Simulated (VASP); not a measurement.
# LaAs (Fm-3m) in VASP: notebook

Runs on LaAs. Level: PBEsol. Tasks: electric field gradients.

Program: VASP 6.6.1. These are calculated values, not measurements. Logs are shortened: lines on timing, memory, paths and dates and some standing lists are left out, and cuts for length are marked.

### 1 The cell of the first run

It takes space group Fm-3m (No. 225, cubic). The conventional cell has a = 6.145 Å, b = 6.145 Å, c = 6.145 Å, α = 90.00°, β = 90.00°, γ = 90.00°. La (site symmetry m-3m) has 6 As at 3.07 Å within 4.0 Å. As (site symmetry m-3m) has 6 La at 3.07 Å within 4.0 Å.

### 2 Electric field gradients, PBEsol (volume scaled by 1.01)

INCAR

```
SYSTEM = LaAs
PREC     = Accurate       ! precision mode
ENCUT    = 520            ! plane-wave cutoff, eV
EDIFF    = 1E-8           ! SCF threshold, eV
ISMEAR   = -1             ! smearing method
SIGMA    = 0.05           ! smearing width, eV
LREAL    = .False.        ! projectors in reciprocal space
LASPH    = .True.         ! aspherical terms in the spheres
NELM     = 80             ! most SCF steps
ALGO     = Normal         ! electronic algorithm
ISIF     = 2              ! what is computed and relaxed
LWAVE    = .False.        ! write WAVECAR
LCHARG   = .False.        ! write CHGCAR
GGA      = PS             ! functional
LEFG     = .True.       
NBANDS   = 15             ! bands
```

KPOINTS

```
regular mesh
0
Gamma
  12 12 12
  0 0 0
```

POSCAR

```
LaAs
1.0
    0.0000000000      3.0726744934      3.0726744934
    3.0726744934      0.0000000000      3.0726744934
    3.0726744934      3.0726744934      0.0000000000
La As
1 1
Direct
    0.0000000000      0.0000000000      0.0000000000
    0.5000000000      0.5000000000      0.5000000000
```

Potentials or basis: VASP PAW PBE potentials, release 64 (La, As).

The run is started by

```sh
> cat potpaw_PBE.64/La/POTCAR potpaw_PBE.64/As/POTCAR > POTCAR
> mpirun -np 1 vasp_std > vasp.out
```

OUTCAR:

```text
SYSTEM = LaAs
   PREC = Accurate
   ENCUT = 520
   EDIFF = 1E-8
   ISMEAR = -1
   LREAL = .False.
   LASPH = .True.
   NELM = 80
   ISIF = 2
   GGA = PS

 ion  position               nearest neighbor table
   1  0.000  0.000  0.000-   2 3.07   2 3.07   2 3.07   2 3.07   2 3.07   2 3.07
   2  0.500  0.500  0.500-   1 3.07   1 3.07   1 3.07   1 3.07   1 3.07   1 3.07

  LATTYP: Found a face centered cubic cell.
 ALAT       =     6.1453489868

  Lattice vectors:

 A1 = (   0.0000000000,   3.0726744934,   3.0726744934)
 A2 = (   3.0726744934,   0.0000000000,   3.0726744934)
 A3 = (   3.0726744934,   3.0726744934,   0.0000000000)

Analysis of symmetry for initial positions (statically):
=====================================================================
 Subroutine PRICEL returns:
 Original cell was already a primitive cell.

 Routine SETGRP: Setting up the symmetry group for a
 face centered cubic supercell.

 Subroutine GETGRP returns: Found 48 space group operations
 (whereof 48 operations were pure point group operations)
 out of a pool of 48 trial point group operations.

The static configuration has the point symmetry O_h .

Analysis of symmetry for dynamics (positions and initial velocities):
=====================================================================
 Subroutine PRICEL returns:
 Original cell was already a primitive cell.

 Routine SETGRP: Setting up the symmetry group for a
 face centered cubic supercell.

 Subroutine GETGRP returns: Found 48 space group operations
 (whereof 48 operations were pure point group operations)
 out of a pool of 48 trial point group operations.

The dynamic configuration has the point symmetry O_h .

 Subroutine INISYM returns: Found 48 space group operations
 (whereof 48 operations are pure point group operations),
 and found     1 'primitive' translations

----------------------------------------------------------------------------------------

                                     Primitive cell

  volume of cell :      58.0203

  direct lattice vectors                    reciprocal lattice vectors
     0.000000000  3.072674493  3.072674493    -0.162724689  0.162724689  0.162724689
     3.072674493  0.000000000  3.072674493     0.162724689 -0.162724689  0.162724689
     3.072674493  3.072674493  0.000000000     0.162724689  0.162724689 -0.162724689

  length of vectors
     4.345417941  4.345417941  4.345417941     0.281847428  0.281847428  0.281847428

  position of ions in fractional coordinates (direct lattice)
     0.000000000  0.000000000  0.000000000
     0.500000000  0.500000000  0.500000000

  ion indices of the primitive-cell ions
   primitive index   ion index
                 1           1
                 2           2

----------------------------------------------------------------------------------------

 KPOINTS: regular mesh

Automatic generation of k-mesh.
 Grid dimensions read from file:
 generate k-points for:   12   12   12

 Generating k-lattice:

  Cartesian coordinates                     Fractional coordinates (reciprocal lattice)
    -0.013560391  0.013560391  0.013560391     0.083333333  0.000000000  0.000000000
     0.013560391 -0.013560391  0.013560391     0.000000000  0.083333333  0.000000000
     0.013560391  0.013560391 -0.013560391     0.000000000  0.000000000  0.083333333

  Length of vectors
     0.023487286  0.023487286  0.023487286

  Shift w.r.t. Gamma in fractional coordinates (k-lattice)
     0.000000000  0.000000000  0.000000000

 Subroutine IBZKPT returns following result:
 ===========================================

 Found     72 irreducible k-points:

 Following reciprocal coordinates:
            Coordinates               Weight
  0.000000  0.000000  0.000000      1.000000
  0.083333  0.000000  0.000000      8.000000
  0.166667  0.000000  0.000000      8.000000
  0.250000  0.000000  0.000000      8.000000
  0.333333  0.000000  0.000000      8.000000
  0.416667  0.000000  0.000000      8.000000
[... 16 lines left out ...]
  0.500000  0.166667  0.000000     24.000000
 -0.416667  0.166667  0.000000     24.000000
 [... further k-points ...]
   k-points           NKPTS =     72   k-points in BZ     NKDIM =     72   number of bands    NBANDS=     15
   number of dos      NEDOS =    301   number of ions     NIONS =      2
   total plane-waves  NPLWV =  32768
   dimension x,y,z NGX =    32 NGY =   32 NGZ =   32
   dimension x,y,z NGXF=    64 NGYF=   64 NGZF=   64
   ions per type =               1   1
   NGX,Y,Z   is equivalent  to a cutoff of  12.24, 12.24, 12.24 a.u.
   NGXF,Y,Z  is equivalent  to a cutoff of  24.48, 24.48, 24.48 a.u.
 SYSTEM =  LaAs
   PREC   = accura    normal or accurate (medium, high low for compatibility)
   ISTART =      0    job   : 0-new  1-cont  2-samecut
   ICHARG =      2    charge: 1-file 2-atom 10-const
   ISPIN  =      1    spin polarized calculation?
   LNONCOLLINEAR =      F non collinear calculations
   LSORBIT =      F    spin-orbit coupling
   LASPH  =      T    aspherical Exc in radial PAW
   ENCUT  =  520.0 eV  38.22 Ry    6.18 a.u.   8.08  8.08  8.08*2*pi/ulx,y,z
   NELM   =     80;   NELMIN=  2; NELMDL= -5     # of ELM steps
   EDIFF  = 0.1E-07   stopping-criterion for ELM
   LREAL  =      F    real-space projection
   EDIFFG = 0.1E-06   stopping-criterion for IOM
   NSW    =      0    number of steps for IOM
   IBRION =     -1    ionic relax: 0-MD 1-quasi-New 2-CG
   NFREE  =      0    steps in history (QN), initial steepest desc. (CG)
   ISIF   =      2    stress and relaxation
   ISYM   =      2    0-nonsym 1-usesym 2-fastsym
   POTIM  = 0.5000    time-step for ionic-motion
   TEBEG  =    0.0;   TEEND  =   0.0 temperature during run
   PSTRESS=    0.0 pullay stress
   NELECT =      16.0000    total number of electrons
   NUPDOWN=      -1.0000    fix difference up-down
   EMIN   =  10.00;   EMAX   =-10.00  energy-range for DOS
   EFERMI =   0.00;   METHOD = LEGACY
   ISMEAR =    -1;   SIGMA  =   0.05  broadening in eV -4-tet -1-fermi 0-gaus
   EFERMI_NEDOS =   21; number of points for ismear=-14 and -15
   IALGO  =     38    algorithm
   IMIX   =      4    mixing-type and parameters
     AMIX     =   0.40;   BMIX     =  1.00
     AMIX_MAG =   1.60;   BMIX_MAG =  1.00
  volume/ion in A,a.u.               =      29.01       195.77
  Fermi-wavevector in a.u.,A,eV,Ry     =   1.065585  2.013664 15.449038  1.135472
  Thomas-Fermi vector in A             =   2.201142
   LORBIT       =      0    0 simple, 1 ext, 2 COOP (PROOUT), +10 PAW based schemes
   GGA     = PS    functional components
   LHFCALC =     F    Hartree Fock is set to
   AEXX    =    0.0000 exact exchange contribution
   IVDW    =     0    specifies the selected vdW correction
   LEPSILON=     F    determine dielectric tensor
   LRPA    =     F    only Hartree local field effects (RPA)
 non-spin polarized calculation
  energy-cutoff  :      520.00
  volume of cell :       58.02
 maximum number of plane-waves:      1588
   NGX = 17   NGY = 17   NGZ = 17

 number of electron      16.0000001 magnetization

 Free energy of the ion-electron system (eV)
  ---------------------------------------------------
  ext. energy  EPLUGINS =         0.00000000
  ---------------------------------------------------
  free energy    TOTEN  =       -13.53164942 eV

  energy without entropy =      -13.53024414  energy(sigma->0) =      -13.53094678

 E-fermi :   5.9063     XC(G=0):  -9.7897

 val. band max:        5.8847020861   @ k =   0.0833   0.0833   0.0000
 cond. band min:       6.0016829891   @ k =   0.3333   0.3333   0.0000
 fundamental gap:      0.1169809030
 Fermi energy:         5.9063274939

 k-point     1 :       0.0000    0.0000    0.0000
  band No.  band energies     occupation
      1     -26.1120      2.00000
      2      -9.6706      2.00000
      3      -9.6706      2.00000
      4      -9.6706      2.00000
      5      -3.9911      2.00000
      6       6.0162      0.20010
      7       6.0162      0.20010
      8       6.0162      0.20010
      9       7.5035      0.00000
     10       7.5035      0.00000
     11       7.5035      0.00000
     12       8.3520      0.00000
     13       8.4124      0.00000
     14       8.4124      0.00000
     15       8.8883      0.00000
[... 397 lines left out ...]
 k-point    24 :      -0.4167    0.1667    0.0000
  band No.  band energies     occupation
      1     -26.0694      2.00000
      2     -10.2141      2.00000
      3      -9.8025      2.00000
      4      -9.7256      2.00000
      5      -2.8546      2.00000
      6       3.0818      2.00000
      7       4.3215      2.00000
      8       4.4243      2.00000
      9       8.1463      0.00000
     10       8.3975      0.00000
     11       8.4799      0.00000
     12       8.7234      0.00000
     13       8.7641      0.00000
     14       8.8337      0.00000
     15       8.8772      0.00000

 [... further k-points ...]
[... 5 lines left out ...]
  --------------------------------------------------------------------------------------
  -------------------------------------------------------------------------------------
  Total       -0.4230158     -0.4230158     -0.4230158      0.0000000      0.0000000     -0.0000000
  in kB      -11.6812008    -11.6812008    -11.6812008      0.0000000      0.0000000     -0.0000000
  external PRESSURE =     -11.6812008 kB  Pullay stress =       0.0000000 kB

 VOLUME and BASIS-vectors are now :
 -----------------------------------------------------------------------------
  energy-cutoff  :      520.00
  volume of cell :       58.02
      direct lattice vectors                 reciprocal lattice vectors
     0.000000000  3.072674493  3.072674493    -0.162724689  0.162724689  0.162724689
     3.072674493  0.000000000  3.072674493     0.162724689 -0.162724689  0.162724689
     3.072674493  3.072674493  0.000000000     0.162724689  0.162724689 -0.162724689

 POSITION                                       TOTAL-FORCE (eV/Angst)
 -----------------------------------------------------------------------------------
      0.00000      0.00000      0.00000        -0.000000      0.000000     -0.000000
      3.07267      3.07267      3.07267         0.000000     -0.000000      0.000000
 -----------------------------------------------------------------------------------
    total drift:                                0.000000     -0.000000     -0.000000

  FREE ENERGIE OF THE ION-ELECTRON SYSTEM (eV)
  ---------------------------------------------------
  free  energy   TOTEN  =       -13.5316494223 eV

  energy  without entropy=      -13.5302441371  energy(sigma->0) =      -13.53094678

 Electric field gradients (V/A^2)
---------------------------------------------------------------------
 ion       V_xx      V_yy      V_zz      V_xy      V_xz      V_yz
---------------------------------------------------------------------
   1      -0.000     0.000     0.000    -0.000    -0.000    -0.000
   2      -0.000     0.000     0.000     0.000     0.000     0.000
---------------------------------------------------------------------

 Electric field gradients after diagonalization (V/A^2)
 (convention: |V_zz| > |V_xx| > |V_yy|)
----------------------------------------------------------------------
 ion       V_xx      V_yy      V_zz     asymmetry (V_yy - V_xx)/ V_zz
----------------------------------------------------------------------
   1       0.000     0.000    -0.001       0.000
   2      -0.000    -0.000     0.001       0.000
----------------------------------------------------------------------

           NMR quadrupolar parameters

 Cq : quadrupolar parameter    Cq=e*Q*V_zz/h
 eta: asymmetry parameters     (V_yy - V_xx)/ V_zz
 Q  : nuclear electric quadrupole moment in mb (millibarn)
----------------------------------------------------------------------
 ion       Cq(MHz)       eta       Q (mb)
----------------------------------------------------------------------
   1      -0.000       0.000       1.000
   2       0.000       0.000       1.000
----------------------------------------------------------------------
```

Run time: 96 s. Hardware: 1 thread of AMD EPYC 9R45 (Zen 5), shared host; peak memory 0.2 GiB.

What came out:

| Property | Result |
| --- | --- |
| Free energy | -13.5316 eV |
| Pressure | -1.2 GPa |
| Band gap on the k mesh | zero (band 8 reaches 6.02 eV, above the bottom of band 9 at 5.71 eV) |

Caveat: without QUAD_EFG the Cq values of the log hold for a quadrupole moment of 1 mb, not for the nuclei; the PAW data sets were made with another functional, which shifts forces and pressure a little; spin-orbit coupling is left out, which moves the levels of the heavy elements.

### 3 Electric field gradients, PBEsol (volume scaled by 1.02)

INCAR

```
SYSTEM = LaAs
PREC = Accurate ; ENCUT = 520
EDIFF = 1E-8 ; ISMEAR = -1
SIGMA = 0.05 ; LREAL = .False.
LASPH = .True. ; NELM = 100
ALGO = Normal ; ISIF = 2
LWAVE = .False. ; LCHARG = .False.
GGA = PS ; LEFG = .True.
NBANDS = 15
```

KPOINTS is that of step 2.

POSCAR

```
LaAs
1.0
    0.0000000000      3.0827820480      3.0827820480
    3.0827820480      0.0000000000      3.0827820480
    3.0827820480      3.0827820480      0.0000000000
La As
1 1
Direct
    0.0000000000      0.0000000000      0.0000000000
    0.5000000000      0.5000000000      0.5000000000
```

Potentials or basis: VASP PAW PBE potentials, release 64 (La, As).

The run is started by

```sh
> cat potpaw_PBE.64/La/POTCAR potpaw_PBE.64/As/POTCAR > POTCAR
> mpirun -np 1 vasp_std > vasp.out
```

OUTCAR:

```text
SYSTEM = LaAs
   PREC = Accurate
   ENCUT = 520
   EDIFF = 1E-8
   ISMEAR = -1
   LREAL = .False.
   LASPH = .True.
   NELM = 100
   ISIF = 2
   GGA = PS

 ion  position               nearest neighbor table
   1  0.000  0.000  0.000-   2 3.08   2 3.08   2 3.08   2 3.08   2 3.08   2 3.08
   2  0.500  0.500  0.500-   1 3.08   1 3.08   1 3.08   1 3.08   1 3.08   1 3.08

  LATTYP: Found a face centered cubic cell.
 ALAT       =     6.1655640960

  Lattice vectors:

 A1 = (   0.0000000000,   3.0827820480,   3.0827820480)
[... 644 lines left out ...]
  ---------------------------------------------------
  free  energy   TOTEN  =       -13.5263399305 eV

  energy  without entropy=      -13.5249683338  energy(sigma->0) =      -13.52565413

 Electric field gradients (V/A^2)
---------------------------------------------------------------------
 ion       V_xx      V_yy      V_zz      V_xy      V_xz      V_yz
---------------------------------------------------------------------
   1       0.000     0.000     0.000    -0.000    -0.000    -0.000
   2      -0.000    -0.000     0.000     0.000     0.000     0.000
---------------------------------------------------------------------

 Electric field gradients after diagonalization (V/A^2)
 (convention: |V_zz| > |V_xx| > |V_yy|)
----------------------------------------------------------------------
 ion       V_xx      V_yy      V_zz     asymmetry (V_yy - V_xx)/ V_zz
----------------------------------------------------------------------
   1       0.000     0.000    -0.001       0.000
   2      -0.000    -0.000     0.001       0.000
----------------------------------------------------------------------

           NMR quadrupolar parameters

 Cq : quadrupolar parameter    Cq=e*Q*V_zz/h
 eta: asymmetry parameters     (V_yy - V_xx)/ V_zz
 Q  : nuclear electric quadrupole moment in mb (millibarn)
----------------------------------------------------------------------
 ion       Cq(MHz)       eta       Q (mb)
----------------------------------------------------------------------
   1      -0.000       0.000       1.000
   2       0.000       0.000       1.000
----------------------------------------------------------------------
```

OSZICAR:

```text
N       E                     dE             d eps       ncg     rms          rms(c)
DAV:   1     0.127722247606E+03    0.12772E+03   -0.56335E+03  2192   0.132E+03
DAV:   2    -0.169040706832E+00   -0.12789E+03   -0.11669E+03  2724   0.199E+02
DAV:   3    -0.130884206490E+02   -0.12919E+02   -0.12508E+02  3220   0.101E+02
DAV:   4    -0.137368991382E+02   -0.64848E+00   -0.64654E+00  3859   0.171E+01
DAV:   5    -0.137549359655E+02   -0.18037E-01   -0.18030E-01  2820   0.259E+00    0.321E+00
DAV:   6    -0.135433802945E+02    0.21156E+00   -0.66766E-01  3655   0.352E+00    0.191E+00
DAV:   7    -0.135251991565E+02    0.18181E-01   -0.69293E-02  3648   0.143E+00    0.833E-01
DAV:   8    -0.135252284854E+02   -0.29329E-04   -0.18543E-02  3339   0.138E+00    0.178E-01
DAV:   9    -0.135259572081E+02   -0.72872E-03   -0.43072E-03  4022   0.571E-01    0.110E-01
DAV:  10    -0.135262510833E+02   -0.29388E-03   -0.10812E-03  3306   0.272E-01    0.476E-02
DAV:  11    -0.135262953306E+02   -0.44247E-04   -0.62816E-04  4130   0.206E-01    0.355E-02
DAV:  12    -0.135263189829E+02   -0.23652E-04   -0.51939E-05  3015   0.412E-02    0.291E-02
DAV:  13    -0.135263354267E+02   -0.16444E-04   -0.14978E-04  3211   0.946E-02    0.901E-03
DAV:  14    -0.135263396732E+02   -0.42464E-05   -0.35150E-05  3810   0.372E-02    0.424E-03
DAV:  15    -0.135263399540E+02   -0.28081E-06   -0.44209E-06  3600   0.142E-02    0.269E-03
DAV:  16    -0.135263399126E+02    0.41379E-07   -0.66341E-07  3953   0.538E-03    0.562E-04
DAV:  17    -0.135263399286E+02   -0.16047E-07   -0.11027E-07  4139   0.189E-03    0.360E-04
DAV:  18    -0.135263399305E+02   -0.18729E-08   -0.52696E-09  1278   0.588E-04
   1 F= -.13526340E+02 E0= -.13525654E+02  d E =-.137160E-02
```

Run time: 77 s. Hardware: 1 thread of AMD EPYC 9R45 (Zen 5), shared host; peak memory 0.2 GiB.

Results:

| Item | Value |
| --- | --- |
| Free energy | -13.5263 eV |
| Pressure | -1.8 GPa |
| Band gap on the k mesh | zero (band 8 reaches 5.93 eV, above the bottom of band 9 at 5.63 eV) |

Caveat: without QUAD_EFG the Cq values of the log hold for a quadrupole moment of 1 mb, not for the nuclei; the PAW data sets were made with another functional, which shifts forces and pressure a little; spin-orbit coupling is left out, which moves the levels of the heavy elements.

(Part 1 of 2 ends here.)
